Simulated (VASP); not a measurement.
# SiC (Moissanite 3C) (F-43m) in VASP: further runs

One crystal, SiC (Moissanite 3C), is run at these levels: LDA; tasks: single point.

Program: VASP 6.6.1. These are calculated values, not measurements. Logs are shortened: lines on timing, memory, paths and dates and some standing lists are left out, and cuts for length are marked.

**Experimental background.**

From “Insight into the structural, elastic and electronic properties of a new orthorhombic 6O-SiC polytype”, 2020, pmc:7200658, for a bulk crystal of SiC: band gap 2.4 eV (indirect).

The runs below are set against these values where they give the same quantity.

### Step 1. The crystal as given

The structure is cubic, space group F-43m (No. 216). Conventional cell: a = 4.358 Å, b = 4.358 Å, c = 4.358 Å, α = 90.00°, β = 90.00°, γ = 90.00°. Si (site symmetry -43m) is surrounded by 4 C at 1.89 Å. C (site symmetry -43m) is surrounded by 4 Si at 1.89 Å.

### Step 2. Single point, LDA

The input, INCAR:

```
ALGO = Normal ; EDIFF = 1E-7
ENCUT = 520 ; ISIF = 2
ISMEAR = 0 ; LASPH = True
LCHARG = True ; LELF = True
LREAL = False ; LUSENCCL = False
LVHAR = True ; LWAVE = False
NBANDS = 11 ; NELM = 80
PREC = Accurate ; SIGMA = 0.01
```

The input, KPOINTS:

```
k-points
0
Gamma
  8 8 8
```

The input, POSCAR:

```
SiC
1.0
   -1.5407856771     -2.1789999995      1.5407856796
    1.5407856771     -2.1789999995      1.5407856796
    0.0000000000      0.0000000035      3.0815713541
Si C
1 1
Direct
    0.0000000000      0.0000000000      0.0000000000
    0.7500000000      0.7500000000      0.7500000000
```

Potentials or basis: VASP PAW LDA potentials, release 64 (Si, C).

On the command line:

```sh
$ cat potpaw_LDA.64/Si/POTCAR potpaw_LDA.64/C/POTCAR > POTCAR
$ mpirun -np 1 vasp_std > vasp.out
```

OUTCAR:

```text
EDIFF = 1E-7
   ENCUT = 520
   ISIF = 2
   ISMEAR = 0
   LASPH = True
   LREAL = False
   NELM = 80
   PREC = Accurate

 ion  position               nearest neighbor table
   1  0.000  0.000  0.000-   2 1.89   2 1.89   2 1.89   2 1.89
   2  0.750  0.750  0.750-   1 1.89   1 1.89   1 1.89   1 1.89

  LATTYP: Found a face centered cubic cell.
 ALAT       =     4.3580000025

  Lattice vectors:

 A1 = (  -1.5407856771,  -2.1789999995,   1.5407856796)
 A2 = (   1.5407856771,  -2.1789999995,   1.5407856796)
 A3 = (   0.0000000000,   0.0000000035,   3.0815713541)

Analysis of symmetry for initial positions (statically):
=====================================================================
 Subroutine PRICEL returns:
 Original cell was already a primitive cell.

 Routine SETGRP: Setting up the symmetry group for a
 face centered cubic supercell.

 Subroutine GETGRP returns: Found 24 space group operations
 (whereof 24 operations were pure point group operations)
 out of a pool of 48 trial point group operations.

The static configuration has the point symmetry T_d .

Analysis of symmetry for dynamics (positions and initial velocities):
=====================================================================
 Subroutine PRICEL returns:
 Original cell was already a primitive cell.

 Routine SETGRP: Setting up the symmetry group for a
 face centered cubic supercell.

 Subroutine GETGRP returns: Found 24 space group operations
 (whereof 24 operations were pure point group operations)
 out of a pool of 48 trial point group operations.

The dynamic configuration has the point symmetry T_d .

 Subroutine INISYM returns: Found 24 space group operations
 (whereof 24 operations are pure point group operations),
 and found     1 'primitive' translations

----------------------------------------------------------------------------------------

                                     Primitive cell

  volume of cell :      20.6920

  direct lattice vectors                    reciprocal lattice vectors
    -1.540785677 -2.178999999  1.540785680    -0.324509766 -0.229463056  0.000000000
     1.540785677 -2.178999999  1.540785680     0.324509766 -0.229463056  0.000000000
     0.000000000  0.000000003  3.081571354     0.000000000  0.229463057  0.324509766

  length of vectors
     3.081571354  3.081571354  3.081571354     0.397441672  0.397441672  0.397441672

  position of ions in fractional coordinates (direct lattice)
     0.000000000  0.000000000  0.000000000
     0.750000000  0.750000000  0.750000000

  ion indices of the primitive-cell ions
   primitive index   ion index
                 1           1
                 2           2

----------------------------------------------------------------------------------------

 KPOINTS: k-points

Automatic generation of k-mesh.
 Grid dimensions read from file:
 generate k-points for:    8    8    8

 Generating k-lattice:

  Cartesian coordinates                     Fractional coordinates (reciprocal lattice)
    -0.040563721 -0.028682882  0.000000000     0.125000000 -0.000000000  0.000000000
     0.040563721 -0.028682882  0.000000000    -0.000000000  0.125000000  0.000000000
     0.000000000  0.028682882  0.040563721     0.000000000  0.000000000  0.125000000

  Length of vectors
     0.049680209  0.049680209  0.049680209

  Shift w.r.t. Gamma in fractional coordinates (k-lattice)
     0.000000000  0.000000000  0.000000000

 Subroutine IBZKPT returns following result:
 ===========================================

 Found     29 irreducible k-points:

 Following reciprocal coordinates:
            Coordinates               Weight
  0.000000  0.000000  0.000000      1.000000
  0.125000  0.000000  0.000000      8.000000
  0.250000  0.000000  0.000000      8.000000
  0.375000  0.000000  0.000000      8.000000
  0.500000  0.000000  0.000000      4.000000
  0.125000  0.125000  0.000000      6.000000
[... 16 lines left out ...]
  0.500000  0.250000  0.125000     48.000000
 -0.375000  0.250000  0.125000     24.000000
 [... further k-points ...]
   k-points           NKPTS =     29   k-points in BZ     NKDIM =     29   number of bands    NBANDS=     11
   number of dos      NEDOS =    301   number of ions     NIONS =      2
   total plane-waves  NPLWV =  13824
   dimension x,y,z NGX =    24 NGY =   24 NGZ =   24
   dimension x,y,z NGXF=    48 NGYF=   48 NGZF=   48
   ions per type =               1   1
   NGX,Y,Z   is equivalent  to a cutoff of  12.95, 12.95, 12.95 a.u.
   NGXF,Y,Z  is equivalent  to a cutoff of  25.90, 25.90, 25.90 a.u.
 SYSTEM =  unknown system
   PREC   = accura    normal or accurate (medium, high low for compatibility)
   ISTART =      0    job   : 0-new  1-cont  2-samecut
   ICHARG =      2    charge: 1-file 2-atom 10-const
   ISPIN  =      1    spin polarized calculation?
   LNONCOLLINEAR =      F non collinear calculations
   LSORBIT =      F    spin-orbit coupling
   LASPH  =      T    aspherical Exc in radial PAW
   ENCUT  =  520.0 eV  38.22 Ry    6.18 a.u.   5.73  5.73  5.73*2*pi/ulx,y,z
   NELM   =     80;   NELMIN=  2; NELMDL= -5     # of ELM steps
   EDIFF  = 0.1E-06   stopping-criterion for ELM
   LREAL  =      F    real-space projection
   EDIFFG = 0.1E-05   stopping-criterion for IOM
   NSW    =      0    number of steps for IOM
   IBRION =     -1    ionic relax: 0-MD 1-quasi-New 2-CG
   NFREE  =      0    steps in history (QN), initial steepest desc. (CG)
   ISIF   =      2    stress and relaxation
   ISYM   =      2    0-nonsym 1-usesym 2-fastsym
   POTIM  = 0.5000    time-step for ionic-motion
   TEBEG  =    0.0;   TEEND  =   0.0 temperature during run
   PSTRESS=    0.0 pullay stress
   NELECT =       8.0000    total number of electrons
   NUPDOWN=      -1.0000    fix difference up-down
   EMIN   =  10.00;   EMAX   =-10.00  energy-range for DOS
   EFERMI =   0.00;   METHOD = LEGACY
   ISMEAR =     0;   SIGMA  =   0.01  broadening in eV -4-tet -1-fermi 0-gaus
   EFERMI_NEDOS =   21; number of points for ismear=-14 and -15
   IALGO  =     38    algorithm
   IMIX   =      4    mixing-type and parameters
     AMIX     =   0.40;   BMIX     =  1.00
     AMIX_MAG =   1.60;   BMIX_MAG =  1.00
  volume/ion in A,a.u.               =      10.35        69.82
  Fermi-wavevector in a.u.,A,eV,Ry     =   1.192626  2.253736 19.352338  1.422357
  Thomas-Fermi vector in A             =   2.328660
   LORBIT       =      0    0 simple, 1 ext, 2 COOP (PROOUT), +10 PAW based schemes
   GGA     = CA    functional components
   LHFCALC =     F    Hartree Fock is set to
   AEXX    =    0.0000 exact exchange contribution
   IVDW    =     0    specifies the selected vdW correction
   LEPSILON=     F    determine dielectric tensor
   LRPA    =     F    only Hartree local field effects (RPA)
 non-spin polarized calculation
 Gauss-broadening in eV      SIGMA  =   0.01
  energy-cutoff  :      520.00
  volume of cell :       20.69
 maximum number of plane-waves:       568
   NGX = 11   NGY = 11   NGZ = 11

 number of electron       8.0000001 magnetization

 Free energy of the ion-electron system (eV)
  ---------------------------------------------------
  ext. energy  EPLUGINS =         0.00000000
  ---------------------------------------------------
  free energy    TOTEN  =       -16.63684874 eV

  energy without entropy =      -16.63684874  energy(sigma->0) =      -16.63684874

 E-fermi :   8.1967     XC(G=0): -11.5563

 val. band max:        8.0628156184   @ k =   0.0000   0.0000   0.0000
 cond. band min:       9.3664252976   @ k =   0.5000   0.5000   0.0000
 fundamental gap:      1.3036096792
 Fermi energy:         8.1966545121

 k-point     1 :       0.0000    0.0000    0.0000
  band No.  band energies     occupation
      1      -7.2534      2.00000
      2       8.0628      2.00000
      3       8.0628      2.00000
      4       8.0628      2.00000
      5      14.3542      0.00000
      6      15.2541      0.00000
      7      15.2541      0.00000
      8      15.2541      0.00000
      9      22.5215      0.00000
     10      22.5215      0.00000
     11      24.2321      0.00000

 k-point     2 :       0.1250    0.0000    0.0000
  band No.  band energies     occupation
      1      -6.9477      2.00000
      2       6.5926      2.00000
      3       7.8607      2.00000
      4       7.8607      2.00000
      5      14.5176      0.00000
      6      15.6042      0.00000
      7      15.6042      0.00000
      8      15.8195      0.00000
      9      21.2844      0.00000
     10      21.2844      0.00000
     11      23.9102      0.00000

 k-point     3 :       0.2500    0.0000    0.0000
  band No.  band energies     occupation
      1      -6.0523      2.00000
      2       3.7919      2.00000
      3       7.4545      2.00000
      4       7.4545      2.00000
      5      14.0046      0.00000
      6      15.8588      0.00000
      7      15.8588      0.00000
      8      17.3152      0.00000
      9      21.0981      0.00000
     10      21.0981      0.00000
     11      23.0135      0.00000

 k-point     4 :       0.3750    0.0000    0.0000
  band No.  band energies     occupation
      1      -4.6828      2.00000
      2       1.0433      2.00000
      3       7.1272      2.00000
      4       7.1272      2.00000
      5      13.5929      0.00000
      6      15.4414      0.00000
      7      15.4414      0.00000
      8      17.9537      0.00000
      9      23.0524      0.00000
     10      23.0524      0.00000
     11      23.3734      0.00000
[... 239 lines left out ...]
 k-point    22 :       0.3750    0.2500    0.1250
  band No.  band energies     occupation
      1      -5.2730      2.00000
      2       3.6205      2.00000
      3       5.1888      2.00000
      4       6.7863      2.00000
      5      13.3402      0.00000
      6      15.5927      0.00000
      7      16.4363      0.00000
      8      18.0020      0.00000
      9      20.1931      0.00000
     10      23.9140      0.00000
     11      27.3559      0.00000

 k-point    23 :       0.5000    0.2500    0.1250
  band No.  band energies     occupation
      1      -3.9543      2.00000
      2       1.5706      2.00000
      3       4.4588      2.00000
      4       6.1319      2.00000
      5      13.2805      0.00000
      6      15.5670      0.00000
      7      17.1444      0.00000
      8      18.3924      0.00000
      9      21.2931      0.00000
     10      24.3821      0.00000
     11      27.2334      0.00000

 k-point    24 :      -0.3750    0.2500    0.1250
  band No.  band energies     occupation
      1      -2.9762      2.00000
      2       0.2190      2.00000
      3       4.3530      2.00000
      4       5.7925      2.00000
      5      13.2213      0.00000
      6      15.2562      0.00000
      7      18.0898      0.00000
      8      18.9228      0.00000
      9      21.3198      0.00000
     10      24.1414      0.00000
     11      27.1954      0.00000

 [... further k-points ...]

------------------------ aborting loop because EDIFF is reached ----------------------------------------

  FORCE on cell =-STRESS in cart. coord.  units (eV):
  Direction    XX          YY          ZZ          XY          YZ          ZX
  --------------------------------------------------------------------------------------
  -------------------------------------------------------------------------------------
  Total       -0.5201181     -0.5201181     -0.5201181      0.0000000      0.0000000     -0.0000000
  in kB      -40.2727120    -40.2727120    -40.2727120      0.0000000      0.0000000     -0.0000000
  external PRESSURE =     -40.2727120 kB  Pullay stress =       0.0000000 kB

 VOLUME and BASIS-vectors are now :
 -----------------------------------------------------------------------------
  energy-cutoff  :      520.00
  volume of cell :       20.69
      direct lattice vectors                 reciprocal lattice vectors
    -1.540785677 -2.178999999  1.540785680    -0.324509766 -0.229463056  0.000000000
     1.540785677 -2.178999999  1.540785680     0.324509766 -0.229463056  0.000000000
     0.000000000  0.000000003  3.081571354     0.000000000  0.229463057  0.324509766

 POSITION                                       TOTAL-FORCE (eV/Angst)
 -----------------------------------------------------------------------------------
      0.00000      0.00000      0.00000        -0.000000     -0.000000     -0.000000
      0.00000     -3.26850      4.62236         0.000000      0.000000      0.000000
 -----------------------------------------------------------------------------------
    total drift:                                0.000000      0.000000     -0.000000

  FREE ENERGIE OF THE ION-ELECTRON SYSTEM (eV)
  ---------------------------------------------------
  free  energy   TOTEN  =       -16.6368487353 eV

  energy  without entropy=      -16.6368487353  energy(sigma->0) =      -16.63684874
```

It took 27 s on 1 × NVIDIA H100 80GB with 1 thread of Intel Xeon Platinum 8481C at 2.70GHz (Sapphire Rapids), shared host; peak memory 1.1 GiB.

What came out:

```yaml
Free_energy: -16.6368 eV
Pressure: -4.0 GPa
Band_gap_on_the_k_mesh: 1.30 eV, indirect (least direct gap 4.50 eV)
```

Levels at points of the mesh, in eV from the valence-band top:
```tsv
k point	band 2	band 3	band 4	band 5	band 6	band 7
(0.00, 0.00, 0.00)	0.00	0.00	0.00	6.29	7.19	7.19
(0.50, 0.00, 0.00)	-8.56	-1.05	-1.05	5.39	7.13	7.13
(0.50, 0.50, 0.00)	-7.81	-3.19	-3.19	1.30	4.19	13.83
```

### Step 3. Single point, LDA (biaxial strain +2%)

The input, INCAR:

```
PREC = Accurate
ENCUT = 520
EDIFF = 1E-6
ISMEAR = 0
SIGMA = 0.01
LREAL = False
LASPH = True
NELM = 100
ALGO = Normal
ISIF = 2
LWAVE = False
LCHARG = True
LELF = True
LVHAR = True
NBANDS = 11
LUSENCCL = False
```

The input, KPOINTS:

```
Automatic mesh
0
Gamma
  8 8 8
```

The input, POSCAR:

```
SiC
1.0
   -1.5716013936     -2.2225799983      1.5332690164
    1.5716013936     -2.2225799983      1.5332690164
    0.0000000000      0.0000000034      3.0665380278
Si C
1 1
Direct
    0.0009281574      0.0009281574     -0.0009281574
    0.7490718426      0.7490718426      0.7509281574
```

Potentials or basis: VASP PAW LDA potentials, release 64 (Si, C).

On the command line:

```sh
$ cat potpaw_LDA.64/Si/POTCAR potpaw_LDA.64/C/POTCAR > POTCAR
$ mpirun -np 1 vasp_std > vasp.out
```

OUTCAR:

```text
PREC = Accurate
   ENCUT = 520
   EDIFF = 1E-6
   ISMEAR = 0
   LREAL = False
   LASPH = True
   NELM = 100
   ISIF = 2

 ion  position               nearest neighbor table
   1  0.001  0.001  0.999-   2 1.90   2 1.90   2 1.92   2 1.92
   2  0.749  0.749  0.751-   1 1.90   1 1.90   1 1.92   1 1.92

  LATTYP: Found a body centered orthorhombic cell.
 ALAT       =     3.0665380278
 B/A-ratio  =     1.0250004268
 C/A-ratio  =     1.4495695014

  Lattice vectors:

 A1 = (   1.5716013936,   2.2225799983,  -1.5332690164)
 A2 = (  -1.5716013936,   2.2225800017,   1.5332690114)
 A3 = (   1.5716013936,  -2.2225799983,   1.5332690164)

Analysis of symmetry for initial positions (statically):
=====================================================================
 Subroutine PRICEL returns:
 Original cell was already a primitive cell.

 Routine SETGRP: Setting up the symmetry group for a
 body centered orthorhombic supercell.

 Subroutine GETGRP returns: Found  4 space group operations
 (whereof  4 operations were pure point group operations)
 out of a pool of  8 trial point group operations.

[... 173 lines left out ...]
      2       7.5956      2.00000
      3       7.6123      2.00000
      4       7.8136      2.00000
      5      13.4367      0.00000
      6      14.3639      0.00000
      7      14.7768      0.00000
      8      14.8826      0.00000
      9      21.7397      0.00000
     10      22.1252      0.00000
     11      23.3074      0.00000
[... 309 lines left out ...]
 k-point    24 :       0.2500    0.0000    0.1250
  band No.  band energies     occupation
      1      -6.3084      2.00000
      2       4.3471      2.00000
      3       6.4241      2.00000
      4       6.7579      2.00000
      5      13.1388      0.00000
      6      14.9868      0.00000
      7      16.1470      0.00000
      8      16.4173      0.00000
      9      18.9252      0.00000
     10      22.2385      0.00000
     11      24.4482      0.00000

 [... further k-points ...]

------------------------ aborting loop because EDIFF is reached ----------------------------------------

  FORCE on cell =-STRESS in cart. coord.  units (eV):
  Direction    XX          YY          ZZ          XY          YZ          ZX
  --------------------------------------------------------------------------------------
  -------------------------------------------------------------------------------------
  Total       -2.0695130     -1.7523565     -0.5340190      0.0000000      0.0000000      0.0000000
  in kB     -154.7749195   -131.0553888    -39.9382627      0.0000000      0.0000001      0.0000000
  external PRESSURE =    -108.5895237 kB  Pullay stress =       0.0000000 kB

 VOLUME and BASIS-vectors are now :
 -----------------------------------------------------------------------------
  energy-cutoff  :      520.00
  volume of cell :       21.42
      direct lattice vectors                 reciprocal lattice vectors
    -1.571601394 -2.222579998  1.533269016    -0.318146829 -0.224963781  0.000000000
     1.571601394 -2.222579998  1.533269016     0.318146829 -0.224963781  0.000000000
     0.000000000  0.000000003  3.066538028     0.000000000  0.224963781  0.326100635

 POSITION                                       TOTAL-FORCE (eV/Angst)
 -----------------------------------------------------------------------------------
      0.00000     -0.00413      3.06654         0.000000     -0.001055      0.000000
      0.00000     -3.32974      4.59981         0.000000      0.001055     -0.000000
 -----------------------------------------------------------------------------------
    total drift:                                0.000000     -0.000191     -0.000000

  FREE ENERGIE OF THE ION-ELECTRON SYSTEM (eV)
  ---------------------------------------------------
  free  energy   TOTEN  =       -16.5913150718 eV

  energy  without entropy=      -16.5913150718  energy(sigma->0) =      -16.59131507
```

stdout:

```text
[vt-gpu-on-0:05879] opal_ifinit: socket() failed with errno=97
 Offloading initialized ...    1 GPUs detected
 POSCAR found type information on POSCAR SiC
 POSCAR found :  2 types and       2 ions
 scaLAPACK will be used selectively (only on CPU)
 LDA part: xc-table for (Slater(with rela. corr.)+CA(PZ))
 , standard interpolation
 POSCAR, INCAR and KPOINTS ok, starting setup
 FFT: planning ... GRIDC
 FFT: planning ... GRID_SOFT
 FFT: planning ... GRID
 WAVECAR not read
 entering main loop
```

Wall time 78 s (1 × NVIDIA H100 80GB with 1 thread of Intel Xeon Platinum 8481C at 2.70GHz (Sapphire Rapids), shared host); peak memory 1.1 GiB.

What came out:

* Free energy: -16.5913 eV
* Pressure: -10.9 GPa
* Band gap on the k mesh: 1.15 eV, indirect (least direct gap 4.21 eV)

Levels at points of the mesh, in eV from the valence-band top:
| k point | band 2 | band 3 | band 4 | band 5 | band 6 | band 7 |
| --- | --- | --- | --- | --- | --- | --- |
| (0.00, 0.00, 0.00) | -0.22 | -0.20 | 0.00 | 5.62 | 6.55 | 6.96 |
| (0.50, 0.00, 0.00) | -8.54 | -1.22 | -1.00 | 5.06 | 6.81 | 7.15 |
| (0.50, 0.50, 0.00) | -7.95 | -3.39 | -2.97 | 1.24 | 4.10 | 13.30 |
| (0.00, 0.00, 0.50) | -8.47 | -1.30 | -1.22 | 4.77 | 6.73 | 6.75 |
| (0.50, 0.00, 0.50) | -7.79 | -3.32 | -3.30 | 1.15 | 3.86 | 13.08 |

### Step 4. Against experiment

Step 2. A measured gap of SiC is 2.4 eV (indirect; quoted in “Insight into the structural, elastic and electronic properties of a new orthorhombic 6O-SiC polytype”, 2020, pmc:7200658); the calculated 1.30 eV misses it by -1.10 eV. The value is that of LDA on a finite k mesh, which can miss the band edges, without temperature or zero-point motion. Semilocal functionals fall short of measured gaps as a rule.
